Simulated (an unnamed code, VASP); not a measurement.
# Cs2CuCl4 (Pnma): VASP beside the unnamed code, part 2 of 2

Aim: how closely do two programs agree when they are given the same cell, functional and k mesh? The structure shown is the end of the unnamed-code relaxation below.

VASP 6.6.1 and the unnamed code.

So far: Set-up; the unnamed code: relaxation, LDA.

## Step 3: VASP: single point, LDA

Level of this step: LDA, spin-polarised from a ferromagnetic start; plane waves and PAW (Cs_sv, Cu, Cl) (VASP).

The same cell, functional (in two slightly different forms), mesh and smearing now go to VASP, with its own data sets.

Lines of VASP's logs that name or quote its potential files are left out.

Contents of INCAR:

```
SYSTEM = Cs2CuCl4
PREC = Accurate
ENCUT = 600
EDIFF = 1E-06
NELM = 200
ISMEAR = -1
SIGMA = 0.01
LREAL = .FALSE.
ALGO = Normal
GGA = PW92
NBANDS = 136
ISPIN = 2
MAGMOM = 0 0 0 0.01 0.01 0 0.01 0.01 0.46 0.46 0.46 0.46 0.09 0.09 0.09 0.09 0.09 0.09 0.09 0.08 0.09 0.08 0.09 0.08 0.09 0.09 0.09 0.08
LASPH = .TRUE.
LMAXMIX = 4
LORBIT = 11
LWAVE = .FALSE.
LCHARG = .FALSE.
ISIF = 2
GGA_COMPAT = .FALSE.
KPAR = 4
```

Contents of POSCAR:

```
Cs2CuCl4
1.0
    9.4136719024      0.0000000000      0.0000000000
    0.0000000000      7.2721436034      0.0000000000
    0.0000000000      0.0000000000     11.8426280461
Cs Cu Cl
8 4 16
Direct
    0.1325171079      0.2500000000      0.1064024343
    0.3674828921      0.7500000000      0.6064024343
    0.6325171079      0.2500000000      0.3935975657
    0.0113347608      0.2500000000      0.6687705035
    0.9886652392      0.7500000000      0.3312294965
    0.8674828921      0.7500000000      0.8935975657
    0.5113347608      0.2500000000      0.8312294965
    0.4886652392      0.7500000000      0.1687705035
    0.7312346167      0.2500000000      0.0813996989
    0.2312346167      0.2500000000      0.4186003011
    0.7687653833      0.7500000000      0.5813996989
    0.2687653833      0.7500000000      0.9186003011
    0.2928842251      0.5217191265      0.3580665034
    0.2928842251      0.9782808735      0.3580665034
    0.7928842251      0.5217191265      0.1419334966
    0.3527807599      0.2500000000      0.5777052230
    0.7071157749      0.0217191265      0.6419334966
    0.8527807599      0.2500000000      0.9222947770
    0.2071157749      0.4782808735      0.8580665034
    0.4978609590      0.7500000000      0.8762347966
    0.7928842251      0.9782808735      0.1419334966
    0.5021390410      0.2500000000      0.1237652034
    0.2071157749      0.0217191265      0.8580665034
    0.9978609590      0.7500000000      0.6237652034
    0.7071157749      0.4782808735      0.6419334966
    0.6472192401      0.7500000000      0.4222947770
    0.1472192401      0.7500000000      0.0777052230
    0.0021390410      0.2500000000      0.3762347966
```

Contents of KPOINTS:

```
Automatic mesh
0
Gamma
3 4 3
0 0 0
```

The projector-augmented-wave data sets are Cs_sv, Cu and Cl (LDA family, release 64).

Run with:

```
> mpirun -np 4 vasp_std
```

Numbers of over 12 decimals in the logs are rounded to 6 here.

Output:

```text
[banner, memory and clock lines left out]
running    4 mpi-ranks, on    1 nodes
 distrk:  each k-point on    1 cores,    4 groups
 distr:  one band on    1 cores,    1 groups

 POSCAR found type information on POSCAR CsCuCl
 POSCAR found :  3 types and      28 ions
|                                                                             |
|               ----> ADVICE to this user running VASP <----                  |
|                                                                             |
|     You have a (more or less) 'large supercell' and for larger cells it     |
|     might be more efficient to use real-space projection operators.         |
|     Therefore, try LREAL= Auto in the INCAR file.                           |
|     Mind: For very accurate calculation, you might also keep the            |
|     reciprocal projection scheme (i.e. LREAL=.FALSE.).                      |
|                                                                             |

|                                                                             |
|               ----> ADVICE to this user running VASP <----                  |
|                                                                             |
|     You enforced a specific xc type in the INCAR file but a different       |
|     [... a line on the potential file left out ...]
|     I HOPE YOU KNOW WHAT YOU ARE DOING!                                     |
|                                                                             |

 LDA part: xc-table for (Slater(with rela. corr.)+PW92), standard interpolation
 POSCAR, INCAR and KPOINTS ok, starting setup
 FFT: planning ... GRIDC
 FFT: planning ... GRID_SOFT
 FFT: planning ... GRID
 WAVECAR not read
 entering main loop
       N       E                     dE             d eps       ncg     rms          rms(c)
DAV:   1     0.273671088132E+04    0.27367E+04   -0.96552E+04  6528   0.175E+03
DAV:   2     0.475401992012E+03   -0.22613E+04   -0.21241E+04  7112   0.414E+02
DAV:   3    -0.626129857061E+02   -0.53801E+03   -0.52161E+03  8856   0.213E+02
DAV:   4    -0.112705738019E+03   -0.50093E+02   -0.49871E+02 10360   0.796E+01
DAV:   5    -0.113474043369E+03   -0.76831E+00   -0.76676E+00 10360   0.145E+01    0.272E+01
DAV:   6    -0.108636454590E+03    0.48376E+01   -0.16095E+02 10144   0.119E+02    0.271E+01
DAV:   7    -0.101512933836E+03    0.71235E+01   -0.35344E+01  9848   0.103E+02    0.103E+01
DAV:   8    -0.102172644843E+03   -0.65971E+00   -0.14068E+01 10088   0.311E+01    0.623E+00
DAV:   9    -0.101991400307E+03    0.18124E+00   -0.15620E+00 10264   0.145E+01    0.233E+00
DAV:  10    -0.102012325661E+03   -0.20925E-01   -0.20640E-01 10328   0.449E+00    0.104E+00
DAV:  11    -0.102014167698E+03   -0.18420E-02   -0.16681E-02  9960   0.714E-01    0.842E-01
DAV:  12    -0.102011425710E+03    0.27420E-02   -0.11538E-02  9200   0.150E+00    0.306E-01
DAV:  13    -0.102011483118E+03   -0.57408E-04   -0.32008E-03 10200   0.397E-01    0.122E-01
DAV:  14    -0.102011468943E+03    0.14176E-04   -0.46093E-04  9960   0.121E-01    0.577E-02
DAV:  15    -0.102011457902E+03    0.11040E-04   -0.20659E-04  9944   0.210E-01    0.268E-02
DAV:  16    -0.102011458710E+03   -0.80729E-06   -0.55215E-05  9104   0.481E-02    0.134E-02
DAV:  17    -0.102011457876E+03    0.83391E-06   -0.65687E-06  7800   0.277E-02
   1 F= -.10201146E+03 E0= -.10201119E+03  d E =-.542190E-03  mag=     4.0000
```

OUTCAR, selected parts (step 3):

```text
ion  position               nearest neighbor table
   1  0.133  0.250  0.106-
   2  0.367  0.750  0.606-
   3  0.633  0.250  0.394-
   4  0.011  0.250  0.669-
   5  0.989  0.750  0.331-
   6  0.867  0.750  0.894-
   7  0.511  0.250  0.831-
   8  0.489  0.750  0.169-
   9  0.731  0.250  0.081-  15 2.18  21 2.18  18 2.20  22 2.21
  10  0.231  0.250  0.419-  13 2.18  14 2.18  16 2.20  28 2.21
  11  0.769  0.750  0.581-  17 2.18  25 2.18  26 2.20  24 2.21
  12  0.269  0.750  0.919-  19 2.18  23 2.18  27 2.20  20 2.21
  13  0.293  0.522  0.358-  10 2.18
  14  0.293  0.978  0.358-  10 2.18
  15  0.793  0.522  0.142-   9 2.18
  16  0.353  0.250  0.578-  10 2.20
  17  0.707  0.022  0.642-  11 2.18
  18  0.853  0.250  0.922-   9 2.20
  19  0.207  0.478  0.858-  12 2.18
  20  0.498  0.750  0.876-  12 2.21
  21  0.793  0.978  0.142-   9 2.18
  22  0.502  0.250  0.124-   9 2.21
  23  0.207  0.022  0.858-  12 2.18
  24  0.998  0.750  0.624-  11 2.21
  25  0.707  0.478  0.642-  11 2.18
  26  0.647  0.750  0.422-  11 2.20
  27  0.147  0.750  0.078-  12 2.20
  28  0.002  0.250  0.376-  10 2.21

  LATTYP: Found a simple orthorhombic cell.
 ALAT       =     7.2721436034
 B/A-ratio  =     1.2944837748
 C/A-ratio  =     1.6284920502

 Subroutine GETGRP returns: Found  8 space group operations
 (whereof  2 operations were pure point group operations)

The static configuration has the point symmetry S_2 .
 The point group associated with its full space group is D_2h.

 Found     12 irreducible k-points:

   k-points           NKPTS =     12   k-points in BZ     NKDIM =     12   number of bands    NBANDS=    136

   dimension x,y,z NGX =    80 NGY =   60 NGZ =   96
   dimension x,y,z NGXF=   160 NGYF=  120 NGZF=  192

   ENCUT  =  600.0 eV  44.10 Ry    6.64 a.u.  18.80 14.52 23.65*2*pi/ulx,y,z

   NELECT =     228.0000    total number of electrons

 k-points in reciprocal lattice and weights: Automatic mesh
   0.00000000  0.00000000  0.00000000       0.028
   0.33333333  0.00000000  0.00000000       0.056
   0.00000000  0.25000000  0.00000000       0.056
   0.33333333  0.25000000  0.00000000       0.111
   0.00000000  0.50000000  0.00000000       0.028
   0.33333333  0.50000000  0.00000000       0.056
   0.00000000  0.00000000  0.33333333       0.056
   0.33333333  0.00000000  0.33333333       0.111
   0.00000000  0.25000000  0.33333333       0.111
   0.33333333  0.25000000  0.33333333       0.222
   0.00000000  0.50000000  0.33333333       0.056
   0.33333333  0.50000000  0.33333333       0.111

 average (electrostatic) potential at core
       1 -47.4357       2 -47.4357       3 -47.4357       4 -47.2691       5 -47.2691
       6 -47.4357       7 -47.2691       8 -47.2691       9 -70.6285      10 -70.6285
      11 -70.6285      12 -70.6285      13 -97.4099      14 -97.4099      15 -97.4099
      16 -97.4748      17 -97.4099      18 -97.4748      19 -97.4099      20 -97.4686
      21 -97.4099      22 -97.4686      23 -97.4099      24 -97.4686      25 -97.4099
      26 -97.4748      27 -97.4748      28 -97.4686

 E-fermi :   0.7480

 spin component 1
 k-point     1 :       0.0000    0.0000    0.0000
  band No.  band energies     occupation
    ...
    112       0.4123      1.00000
    113       0.4423      1.00000
    114       0.4644      1.00000
    115       0.4999      1.00000
    116       0.5230      1.00000
    117       4.8907      0.00000
    118       5.8352      0.00000
    119       5.8494      0.00000
    120       5.9087      0.00000
    121       5.9995      0.00000
    ...

 k-point     2 :       0.3333    0.0000    0.0000
  band No.  band energies     occupation
    ...
    112       0.4359      1.00000
    113       0.4409      1.00000
    114       0.4493      1.00000
    115       0.4658      1.00000
    116       0.4972      1.00000
    117       5.3260      0.00000
    118       5.9455      0.00000
    119       5.9825      0.00000
    120       6.0788      0.00000
    121       6.1313      0.00000
    ...

 k-point     3 :       0.0000    0.2500    0.0000
  band No.  band energies     occupation
    ...
    112       0.2437      1.00000
    113       0.3951      1.00000
    114       0.4886      1.00000
    115       0.5153      1.00000
    116       0.5757      1.00000
    117       5.3067      0.00000
    118       6.0064      0.00000
    119       6.0771      0.00000
    120       6.2368      0.00000
    121       6.2479      0.00000
    ...

 k-point     4 :       0.3333    0.2500    0.0000
  band No.  band energies     occupation
    ...
    112       0.2202      1.00000
    113       0.4117      1.00000
    114       0.4592      1.00000
    115       0.5230      1.00000
    116       0.5656      1.00000
    117       5.6502      0.00000
    118       6.1135      0.00000
    119       6.1430      0.00000
    120       6.2249      0.00000
    121       6.3150      0.00000
    ...

 k-point     5 :       0.0000    0.5000    0.0000
  band No.  band energies     occupation
    ...
    112       0.1469      1.00000
    113       0.5130      1.00000
    114       0.5130      1.00000
    115       0.5255      1.00000
    116       0.5255      1.00000
    117       6.0192      0.00000
    118       6.0192      0.00000
    119       6.4841      0.00000
    120       6.4841      0.00000
    121       6.5699      0.00000
    ...

 k-point     6 :       0.3333    0.5000    0.0000
  band No.  band energies     occupation
    ...
    112       0.1244      1.00000
    113       0.5078      1.00000
    114       0.5078      1.00000
    115       0.5265      1.00000
    116       0.5265      1.00000
    117       6.0993      0.00000
    118       6.0993      0.00000
    119       6.3922      0.00000
    120       6.3922      0.00000
    121       6.5563      0.00000
    ...

  Total        0.4673763      0.3503753      0.4379201      0.0000000      0.0000000      0.0000000
  in kB        0.9236504      0.6924277      0.8654378      0.0000000      0.0000000      0.0000000
  external PRESSURE =       0.8271720 kB  Pullay stress =       0.0000000 kB

  energy-cutoff  :      600.00
  volume of cell :      810.72
      direct lattice vectors                 reciprocal lattice vectors
     9.413671902  0.000000000  0.000000000     0.106228474  0.000000000  0.000000000
     0.000000000  7.272143603  0.000000000     0.000000000  0.137511036  0.000000000
     0.000000000  0.000000000 11.842628046     0.000000000  0.000000000  0.084440717

 POSITION                                       TOTAL-FORCE (eV/Angst)
 -----------------------------------------------------------------------------------
      1.24747      1.81804      1.26008         0.001285     -0.000000      0.004460
      3.45936      5.45411      7.18140        -0.001285      0.000000      0.004460
      5.95431      1.81804      4.66123         0.001285     -0.000000     -0.004460
      0.10670      1.81804      7.92000         0.003186      0.000000     -0.003746
      9.30697      5.45411      3.92263        -0.003186     -0.000000      0.003746
      8.16620      5.45411     10.58254        -0.001285     -0.000000     -0.004460
      4.81354      1.81804      9.84394         0.003186     -0.000000      0.003746
      4.60013      5.45411      1.99869        -0.003186     -0.000000     -0.003746
      6.88360      1.81804      0.96399        -0.003462      0.000000      0.002342
      2.17677      1.81804      4.95733        -0.003462     -0.000000     -0.002342
      7.23691      5.45411      6.88530         0.003462     -0.000000      0.002342
      2.53007      5.45411     10.87864         0.003462     -0.000000     -0.002342
      2.75712      3.79402      4.24045         0.005698      0.000585     -0.003189
      2.75712      7.11420      4.24045         0.005698     -0.000585     -0.003189
      7.46395      3.79402      1.68087         0.005698      0.000585      0.003189
      3.32096      1.81804      6.84155         0.001618     -0.000000      0.004576
      6.65656      0.15794      7.60218        -0.005698      0.000585      0.003189
      8.02780      1.81804     10.92239         0.001618     -0.000000     -0.004576
      1.94972      3.47813     10.16176        -0.005698     -0.000585     -0.003189
      4.68670      5.45411     10.37692         0.008544      0.000000      0.001404
      7.46395      7.11420      1.68087         0.005698     -0.000585      0.003189
      4.72697      1.81804      1.46571        -0.008544     -0.000000     -0.001404
      1.94972      0.15794     10.16176        -0.005698      0.000585     -0.003189
      9.39354      5.45411      7.38702         0.008544      0.000000     -0.001404
      6.65656      3.47813      7.60218        -0.005698     -0.000585      0.003189
      6.09271      5.45411      5.00108        -0.001618     -0.000000     -0.004576
      1.38587      5.45411      0.92023        -0.001618     -0.000000      0.004576
      0.02014      1.81804      4.45561        -0.008544      0.000000      0.001404
 -----------------------------------------------------------------------------------
    total drift:                                0.000000      0.000000     -0.000000

  FREE ENERGIE OF THE ION-ELECTRON SYSTEM (eV)
  ---------------------------------------------------
  free  energy   TOTEN  =      -102.0114578756 eV

  energy  without entropy=     -102.0109156857  energy(sigma->0) =     -102.01118678

 total charge
# of ion       s       p       d       tot
------------------------------------------
    1        1.828   4.685   0.032   6.546
    2        1.828   4.685   0.032   6.546
    3        1.828   4.685   0.032   6.546
    4        1.830   4.686   0.043   6.559
    5        1.830   4.686   0.043   6.559
    6        1.828   4.685   0.032   6.546
    7        1.830   4.686   0.043   6.559
    8        1.830   4.686   0.043   6.559
    9        0.403   0.434   9.147   9.984
   10        0.403   0.434   9.147   9.984
   11        0.403   0.434   9.147   9.984
   12        0.403   0.434   9.147   9.984
   13        1.594   3.509   0.000   5.103
   14        1.594   3.509   0.000   5.103
   15        1.594   3.509   0.000   5.103
   16        1.593   3.508   0.000   5.101
   17        1.594   3.509   0.000   5.103
   18        1.593   3.508   0.000   5.101
   19        1.594   3.509   0.000   5.103
   20        1.592   3.507   0.000   5.098
   21        1.594   3.509   0.000   5.103
   22        1.592   3.507   0.000   5.098
   23        1.594   3.509   0.000   5.103
   24        1.592   3.507   0.000   5.098
   25        1.594   3.509   0.000   5.103
   26        1.593   3.508   0.000   5.101
   27        1.593   3.508   0.000   5.101
   28        1.592   3.507   0.000   5.098
--------------------------------------------------
tot         41.734  95.356  36.891 173.980

 magnetization (x)
# of ion       s       p       d       tot
------------------------------------------
    1        0.000   0.001   0.000   0.002
    2        0.000   0.001   0.000   0.002
    3        0.000   0.001   0.000   0.002
    4        0.001   0.006   0.001   0.008
    5        0.001   0.006   0.001   0.008
    6        0.000   0.001   0.000   0.002
    7        0.001   0.006   0.001   0.008
    8        0.001   0.006   0.001   0.008
    9       -0.001   0.014   0.446   0.459
   10       -0.001   0.014   0.446   0.459
   11       -0.001   0.014   0.446   0.459
   12       -0.001   0.014   0.446   0.459
   13        0.002   0.099   0.000   0.101
   14        0.002   0.099   0.000   0.101
   15        0.002   0.099   0.000   0.101
   16        0.003   0.099   0.000   0.101
   17        0.002   0.099   0.000   0.101
   18        0.003   0.099   0.000   0.101
   19        0.002   0.099   0.000   0.101
   20        0.002   0.084   0.000   0.086
   21        0.002   0.099   0.000   0.101
   22        0.002   0.084   0.000   0.086
   23        0.002   0.099   0.000   0.101
   24        0.002   0.084   0.000   0.086
   25        0.002   0.099   0.000   0.101
   26        0.003   0.099   0.000   0.101
   27        0.003   0.099   0.000   0.101
   28        0.002   0.084   0.000   0.086
--------------------------------------------------
tot          0.035   1.610   1.791   3.436

[... 6 further parts left out ...]
```

The run ends at a pressure of 0.08 GPa, with forces up to 0.0087 eV/Å.

## Step 4: Differences

Known differences besides the potentials themselves: VASP starts from the moments at which the unnamed code ended; the data sets hold 260 valence electrons in the unnamed code (on its default PAW (the set named soft_2) files) and 228 in VASP; the cutoff is 420 eV in the unnamed code and 600 eV in VASP; VASP's log shows a relativistic correction to its local exchange, the unnamed code's none; the unnamed code's pressure holds a Pulay correction, VASP's none; site moments are counted in spheres of each program's own size. Total energies have different zeros and are not compared.

Compared:

```
           quantity  unnamed  VASP  difference
     pressure (GPa)    0.00  0.08       -0.08
  total moment (μB)    4.00  4.00        0.00
moment on Cu12 (μB)    0.46  0.46        0.00
moment on Cu11 (μB)    0.46  0.46        0.00
moment on Cu10 (μB)    0.46  0.46        0.00
 moment on Cu9 (μB)    0.46  0.46        0.00
moment on Cl16 (μB)    0.09  0.10       -0.01
moment on Cl15 (μB)    0.09  0.10       -0.01
moment on Cl14 (μB)    0.09  0.10       -0.01
moment on Cl13 (μB)    0.09  0.10       -0.01
```

The largest component of a force difference here is 7 meV/Å.

## Step 5: Outcome

```
difference in total moment (single point, LDA) : 0 μB
```

The difference in total moment is 0 μB (single point, LDA). The data sets hold unlike numbers of valence electrons (260 in the unnamed code and 228 in VASP), so part of the differences may come from the potentials. How closely two codes agree says nothing of how well the functional describes the real material.

[Lines on the potential files, build, host, timing and source positions are cut from VASP's logs without a mark.]

[Logs are printed without paths, hosts, clocks, repeated set-up lines and the standing remarks that a program may print on its own settings, such as how far it seeks lower states.]

[Hosts, paths, dates, database ids (printed as entryN), source tags and the programs' standing remarks are cut or masked in the printed files.]

[VASP runs that did not converge can be left out without a line of their own.]
